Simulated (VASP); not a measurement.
# TiRh (P4/mmm) in VASP: a series of runs

One crystal, TiRh, is run at these levels: PBEsol; tasks: single point.

Everything below comes from runs of VASP 6.6.1. Logs are shortened: lines on timing, memory, paths and dates and some standing lists are left out, and cuts for length are marked.

## (1) The structure

It takes space group P4/mmm (No. 123, tetragonal). Conventional cell: a = 2.988 Å, b = 2.988 Å, c = 3.350 Å, α = 90.00°, β = 90.00°, γ = 90.00°. Around Ti (site symmetry 4/mmm) lie 8 Rh at 2.70 Å and 4 Ti at 2.99 Å. Around Rh (site symmetry 4/mmm) lie 8 Ti at 2.70 Å and 4 Rh at 2.99 Å.

## (2) Single point, PBEsol (volume scaled by 0.99)

File INCAR:

```
ALGO     = Normal         # electronic algorithm
EDIFF    = 1E-6           # SCF threshold, eV
ENCUT    = 520            # plane-wave cutoff, eV
GGA      = PS             # functional
ISIF     = 2              # what is computed and relaxed
ISMEAR   = -1             # smearing method
LASPH    = T              # aspherical terms in the spheres
LCHARG   = F              # write CHGCAR
LREAL    = F              # projectors in reciprocal space
LWAVE    = F              # write WAVECAR
NBANDS   = 20             # bands
NELM     = 80             # most SCF steps
PREC     = Accurate       # precision mode
SIGMA    = 0.05           # smearing width, eV
```

File KPOINTS:

```
k-points
0
Gamma
  11 11 10
```

File POSCAR:

```
TiRh
1.0
    2.9780066143      0.0000000000      0.0000000000
    0.0000000000      2.9780066143      0.0000000000
    0.0000000000      0.0000000000      3.3387959029
Ti Rh
1 1
Direct
    0.5000000000      0.5000000000      0.5000000000
    0.0000000000      0.0000000000      0.0000000000
```

Potentials or basis: VASP PAW PBE potentials, release 64 (Ti_sv, Rh_pv).

Started as:

```sh
$ cat potpaw_PBE.64/Ti_sv/POTCAR potpaw_PBE.64/Rh_pv/POTCAR > POTCAR
$ mpirun -np 1 vasp_std > vasp.out
```

OUTCAR:

```text
EDIFF = 1E-6
   ENCUT = 520
   GGA = PS
   ISIF = 2
   ISMEAR = -1
   LASPH = T
   LREAL = F
   NELM = 80
   PREC = Accurate

 ion  position               nearest neighbor table
   1  0.500  0.500  0.500-   2 2.69   2 2.69   2 2.69   2 2.69   2 2.69   2 2.69   2 2.69   2 2.69

   2  0.000  0.000  0.000-   1 2.69   1 2.69   1 2.69   1 2.69   1 2.69   1 2.69   1 2.69   1 2.69

  LATTYP: Found a simple tetragonal cell.
 ALAT       =     2.9780066143
 C/A-ratio  =     1.1211512717

  Lattice vectors:

 A1 = (   2.9780066143,   0.0000000000,   0.0000000000)
 A2 = (   0.0000000000,   2.9780066143,   0.0000000000)
 A3 = (   0.0000000000,   0.0000000000,   3.3387959029)

Analysis of symmetry for initial positions (statically):
=====================================================================
 Subroutine PRICEL returns:
 Original cell was already a primitive cell.

 Routine SETGRP: Setting up the symmetry group for a
 simple tetragonal supercell.

 Subroutine GETGRP returns: Found 16 space group operations
 (whereof 16 operations were pure point group operations)
 out of a pool of 16 trial point group operations.

The static configuration has the point symmetry D_4h.

Analysis of symmetry for dynamics (positions and initial velocities):
=====================================================================
 Subroutine PRICEL returns:
 Original cell was already a primitive cell.

 Routine SETGRP: Setting up the symmetry group for a
 simple tetragonal supercell.

 Subroutine GETGRP returns: Found 16 space group operations
 (whereof 16 operations were pure point group operations)
 out of a pool of 16 trial point group operations.

The dynamic configuration has the point symmetry D_4h.

 Subroutine INISYM returns: Found 16 space group operations
 (whereof 16 operations are pure point group operations),
 and found     1 'primitive' translations

----------------------------------------------------------------------------------------

                                     Primitive cell

  volume of cell :      29.6102

  direct lattice vectors                    reciprocal lattice vectors
     2.978006614  0.000000000  0.000000000     0.335795090  0.000000000  0.000000000
     0.000000000  2.978006614  0.000000000     0.000000000  0.335795090  0.000000000
     0.000000000  0.000000000  3.338795903     0.000000000  0.000000000  0.299509173

  length of vectors
     2.978006614  2.978006614  3.338795903     0.335795090  0.335795090  0.299509173

  position of ions in fractional coordinates (direct lattice)
     0.500000000  0.500000000  0.500000000
     0.000000000  0.000000000  0.000000000

  ion indices of the primitive-cell ions
   primitive index   ion index
                 1           1
                 2           2

----------------------------------------------------------------------------------------

 KPOINTS: k-points

Automatic generation of k-mesh.
 Grid dimensions read from file:
 generate k-points for:   11   11   10

 Generating k-lattice:

  Cartesian coordinates                     Fractional coordinates (reciprocal lattice)
     0.030526826  0.000000000  0.000000000     0.090909091  0.000000000  0.000000000
     0.000000000  0.030526826  0.000000000     0.000000000  0.090909091  0.000000000
     0.000000000  0.000000000  0.029950917     0.000000000  0.000000000  0.100000000

  Length of vectors
     0.030526826  0.030526826  0.029950917

  Shift w.r.t. Gamma in fractional coordinates (k-lattice)
     0.000000000  0.000000000  0.000000000

 Subroutine IBZKPT returns following result:
 ===========================================

 Found    126 irreducible k-points:

 Following reciprocal coordinates:
            Coordinates               Weight
  0.000000  0.000000  0.000000      1.000000
  0.090909  0.000000  0.000000      4.000000
  0.181818  0.000000  0.000000      4.000000
  0.272727  0.000000  0.000000      4.000000
  0.363636  0.000000  0.000000      4.000000
  0.454545  0.000000  0.000000      4.000000
[... 16 lines left out ...]
  0.090909  0.000000  0.100000      8.000000
  0.181818  0.000000  0.100000      8.000000
 [... further k-points ...]
   k-points           NKPTS =    126   k-points in BZ     NKDIM =    126   number of bands    NBANDS=     20
   number of dos      NEDOS =    301   number of ions     NIONS =      2
   total plane-waves  NPLWV =  16128
   dimension x,y,z NGX =    24 NGY =   24 NGZ =   28
   dimension x,y,z NGXF=    48 NGYF=   48 NGZF=   56
   ions per type =               1   1
   NGX,Y,Z   is equivalent  to a cutoff of  13.40, 13.40, 13.94 a.u.
   NGXF,Y,Z  is equivalent  to a cutoff of  26.80, 26.80, 27.88 a.u.
 SYSTEM =  unknown system
   PREC   = accura    normal or accurate (medium, high low for compatibility)
   ISTART =      0    job   : 0-new  1-cont  2-samecut
   ICHARG =      2    charge: 1-file 2-atom 10-const
   ISPIN  =      1    spin polarized calculation?
   LNONCOLLINEAR =      F non collinear calculations
   LSORBIT =      F    spin-orbit coupling
   LASPH  =      T    aspherical Exc in radial PAW
   ENCUT  =  520.0 eV  38.22 Ry    6.18 a.u.   5.54  5.54  6.21*2*pi/ulx,y,z
   NELM   =     80;   NELMIN=  2; NELMDL= -5     # of ELM steps
   EDIFF  = 0.1E-05   stopping-criterion for ELM
   LREAL  =      F    real-space projection
[... 7 lines left out ...]
   TEBEG  =    0.0;   TEEND  =   0.0 temperature during run
   PSTRESS=    0.0 pullay stress
   NELECT =      27.0000    total number of electrons
   NUPDOWN=      -1.0000    fix difference up-down
   EMIN   =  10.00;   EMAX   =-10.00  energy-range for DOS
   EFERMI =   0.00;   METHOD = LEGACY
   ISMEAR =    -1;   SIGMA  =   0.05  broadening in eV -4-tet -1-fermi 0-gaus
   EFERMI_NEDOS =   21; number of points for ismear=-14 and -15
   IALGO  =     38    algorithm
   IMIX   =      4    mixing-type and parameters
     AMIX     =   0.40;   BMIX     =  1.00
     AMIX_MAG =   1.60;   BMIX_MAG =  1.00
  volume/ion in A,a.u.               =      14.81        99.91
  Fermi-wavevector in a.u.,A,eV,Ry     =   1.587507  2.999954 34.289116  2.520179
  Thomas-Fermi vector in A             =   2.686654
   LORBIT       =      0    0 simple, 1 ext, 2 COOP (PROOUT), +10 PAW based schemes
   GGA     = PS    functional components
   LHFCALC =     F    Hartree Fock is set to
   AEXX    =    0.0000 exact exchange contribution
   IVDW    =     0    specifies the selected vdW correction
   LEPSILON=     F    determine dielectric tensor
   LRPA    =     F    only Hartree local field effects (RPA)
 non-spin polarized calculation
  energy-cutoff  :      520.00
  volume of cell :       29.61
 maximum number of plane-waves:       820
 NGX is ok and might be reduce to    24
   NGX = 11   NGY = 11   NGZ = 13

 number of electron      26.9999993 magnetization

 Free energy of the ion-electron system (eV)
  ---------------------------------------------------
  ext. energy  EPLUGINS =         0.00000000
  ---------------------------------------------------
  free energy    TOTEN  =       -17.96349634 eV

  energy without entropy =      -17.94497026  energy(sigma->0) =      -17.95423330

 E-fermi :  10.7221     XC(G=0): -13.0881

 val. band max:       10.7111996369   @ k =   0.4545   0.3636   0.5000
 cond. band min:      10.7240463108   @ k =   0.2727   0.0000   0.1000
 fundamental gap:      0.0128466739
 Fermi energy:        10.7220747195

 k-point     1 :       0.0000    0.0000    0.0000
  band No.  band energies     occupation
      1     -46.5227      2.00000
      2     -36.0009      2.00000
      3     -35.9750      2.00000
      4     -35.9750      2.00000
      5     -22.8072      2.00000
      6     -22.7007      2.00000
[... 12 lines left out ...]
     19      17.2464      0.00000
     20      20.6353      0.00000

 k-point     2 :       0.0909    0.0000    0.0000
  band No.  band energies     occupation
      1     -46.5204      2.00000
      2     -35.9996      2.00000
      3     -35.9855      2.00000
      4     -35.9739      2.00000
      5     -22.8063      2.00000
      6     -22.7256      2.00000
[... 12 lines left out ...]
     19      17.8636      0.00000
     20      19.9047      0.00000

 k-point     3 :       0.1818    0.0000    0.0000
  band No.  band energies     occupation
      1     -46.5143      2.00000
      2     -36.0135      2.00000
      3     -35.9960      2.00000
      4     -35.9710      2.00000
      5     -22.8039      2.00000
      6     -22.7921      2.00000
[... 12 lines left out ...]
     19      18.3041      0.00000
     20      19.2640      0.00000

 k-point     4 :       0.2727    0.0000    0.0000
  band No.  band energies     occupation
      1     -46.5063      2.00000
      2     -36.0500      2.00000
      3     -35.9913      2.00000
      4     -35.9671      2.00000
      5     -22.8783      2.00000
      6     -22.8008      2.00000
[... 12 lines left out ...]
     19      16.5761      0.00000
     20      20.9986      0.00000

 k-point     5 :       0.3636    0.0000    0.0000
  band No.  band energies     occupation
      1     -46.4990      2.00000
      2     -36.0834      2.00000
      3     -35.9870      2.00000
      4     -35.9636      2.00000
      5     -22.9566      2.00000
      6     -22.7980      2.00000
[... 12 lines left out ...]
     19      15.1856      0.00000
     20      22.8791      0.00000
[... 353 lines left out ...]
      6     -22.9454      2.00000
[... 12 lines left out ...]
     19      13.7812      0.00000
     20      19.9897      0.00000

 k-point    22 :       0.0000    0.0000    0.1000
  band No.  band energies     occupation
      1     -46.5223      2.00000
      2     -36.0035      2.00000
      3     -35.9745      2.00000
      4     -35.9745      2.00000
      5     -22.8188      2.00000
      6     -22.7010      2.00000
[... 12 lines left out ...]
     19      16.6208      0.00000
     20      21.0604      0.00000

 k-point    23 :       0.0909    0.0000    0.1000
  band No.  band energies     occupation
      1     -46.5200      2.00000
      2     -36.0023      2.00000
      3     -35.9850      2.00000
      4     -35.9734      2.00000
      5     -22.8176      2.00000
      6     -22.7255      2.00000
[... 12 lines left out ...]
     19      17.1951      0.00000
     20      20.3149      0.00000

 k-point    24 :       0.1818    0.0000    0.1000
  band No.  band energies     occupation
      1     -46.5138      2.00000
      2     -36.0137      2.00000
      3     -35.9988      2.00000
      4     -35.9705      2.00000
      5     -22.8154      2.00000
      6     -22.7899      2.00000
[... 12 lines left out ...]
     19      18.1394      0.00000
     20      19.0170      0.00000

 [... further k-points ...]
[... 5 lines left out ...]
  --------------------------------------------------------------------------------------
  -------------------------------------------------------------------------------------
  Total       -1.0989315     -1.0989315     -0.5636000      0.0000000      0.0000000     -0.0000000
  in kB      -59.4620716    -59.4620716    -30.4958241      0.0000000      0.0000000     -0.0000000
  external PRESSURE =     -49.8066558 kB  Pullay stress =       0.0000000 kB

 VOLUME and BASIS-vectors are now :
 -----------------------------------------------------------------------------
  energy-cutoff  :      520.00
  volume of cell :       29.61
      direct lattice vectors                 reciprocal lattice vectors
     2.978006614  0.000000000  0.000000000     0.335795090  0.000000000  0.000000000
     0.000000000  2.978006614  0.000000000     0.000000000  0.335795090  0.000000000
     0.000000000  0.000000000  3.338795903     0.000000000  0.000000000  0.299509173

 POSITION                                       TOTAL-FORCE (eV/Angst)
 -----------------------------------------------------------------------------------
      1.48900      1.48900      1.66940         0.000000      0.000000      0.000000
      0.00000      0.00000      0.00000         0.000000      0.000000      0.000000
 -----------------------------------------------------------------------------------
    total drift:                                0.000000      0.000000     -0.000000

  FREE ENERGIE OF THE ION-ELECTRON SYSTEM (eV)
  ---------------------------------------------------
  free  energy   TOTEN  =       -17.9634963354 eV

  energy  without entropy=      -17.9449702570  energy(sigma->0) =      -17.95423330
```

Run time: 21 s. Hardware: 1 thread of Intel Xeon 6975P-C (Granite Rapids), shared host; peak memory 0.2 GiB.

Results:

```
Free energy            : -17.9635 eV
Pressure               : -5.0 GPa
Band gap on the k mesh : none (metal or under the smearing width)
```

Stress tensor (GPa, compression positive):
```
-5.95  0.00  0.00
 0.00 -5.95  0.00
 0.00  0.00 -3.05
```

Caveat: the PAW data sets were made with another functional, which shifts forces and pressure a little.

## (3) Single point, PBEsol

File INCAR:

```
PREC = Accurate
ENCUT = 520
EDIFF = 1E-6
ISMEAR = -1
SIGMA = 0.05
LREAL = False
LASPH = True
NELM = 80
ALGO = Normal
ISIF = 2
LWAVE = False
LCHARG = True
GGA = PS
LELF = True
LVHAR = True
NBANDS = 20
```

File KPOINTS:

```
Automatic mesh
0
Gamma
  11 11 10
```

File POSCAR:

```
TiRh
1.0
    2.9880000000      0.0000000000      0.0000000000
    0.0000000000      2.9880000000      0.0000000000
    0.0000000000      0.0000000000      3.3500000000
Ti Rh
1 1
Direct
    0.5000000000      0.5000000000      0.5000000000
    0.0000000000      0.0000000000      0.0000000000
```

Potentials or basis: VASP PAW PBE potentials, release 64 (Ti_sv, Rh_pv).

Started as:

```sh
$ cat potpaw_PBE.64/Ti_sv/POTCAR potpaw_PBE.64/Rh_pv/POTCAR > POTCAR
$ mpirun -np 1 vasp_std > vasp.out
```

Wall time 23 s (1 thread of Intel Xeon 6975P-C (Granite Rapids), shared host); peak memory 0.2 GiB.

Results (log left out):

| Item | Value |
| --- | --- |
| Free energy | -17.9528 eV |
| Pressure | -6.8 GPa |
| Band gap on the k mesh | none (metal or under the smearing width) |

Stress tensor (GPa, compression positive):
```
-7.75  0.00  0.00
 0.00 -7.75  0.00
 0.00  0.00 -4.98
```

Levels at points of the mesh, in eV from the Fermi level:
```
           k point  band 11  band 12  band 13  band 14  band 15  band 16
(0.00, 0.00, 0.00)    -2.43    -2.43    -1.76     0.32     1.21     2.51
(0.00, 0.00, 0.50)    -2.25    -2.25    -1.35    -1.26    -0.45     0.76
```

Caveat: the PAW data sets were made with another functional, which shifts forces and pressure a little.

## (4) Single point, PBEsol (volume scaled by 1.01)

File INCAR:

```
PREC = Accurate ; ENCUT = 520
EDIFF = 1E-6 ; ISMEAR = -1
SIGMA = 0.05 ; LREAL = False
LASPH = True ; NELM = 80
ALGO = Normal ; ISIF = 2
LWAVE = False ; LCHARG = True
GGA = PS ; LELF = True
LVHAR = True ; NBANDS = 20
```

File KPOINTS:

```
regular mesh
0
Gamma
  11 11 10
```

File POSCAR:

```
TiRh
1.0
    2.9979269832      0.0000000000      0.0000000000
    0.0000000000      2.9979269832      0.0000000000
    0.0000000000      0.0000000000      3.3611296499
Ti Rh
1 1
Direct
    0.5000000000      0.5000000000      0.5000000000
    0.0000000000      0.0000000000      0.0000000000
```

Started as:

```sh
$ cat potpaw_PBE.64/Ti_sv/POTCAR potpaw_PBE.64/Rh_pv/POTCAR > POTCAR
$ mpirun -np 1 vasp_std > vasp.out
```

Wall time 22 s (1 thread of Intel Xeon 6975P-C (Granite Rapids), shared host); peak memory 0.2 GiB.

The run converged. Its results:

| Property | Result |
| --- | --- |
| Free energy | -17.9387 eV |
| Pressure | -8.6 GPa |
| Band gap on the k mesh | none (metal or under the smearing width) |

Stress tensor (GPa, compression positive):
```
-9.44  0.00  0.00
 0.00 -9.44  0.00
 0.00  0.00 -6.80
```

Levels at points of the mesh, in eV from the Fermi level:
```csv
k point,band 9,band 10,band 11,band 12,band 13,band 14,band 15,band 16,band 17,band 18
"(0.00, 0.00, 0.00)",-5.12,-5.00,-2.40,-2.40,-1.73,0.31,1.20,2.48,2.58,2.58
"(0.00, 0.00, 0.50)",-4.08,-3.84,-2.22,-2.22,-1.33,-1.23,-0.46,0.75,0.75,1.86
```

Caveat: the PAW data sets were made with another functional, which shifts forces and pressure a little.

(Continued in part 2 of 2.)
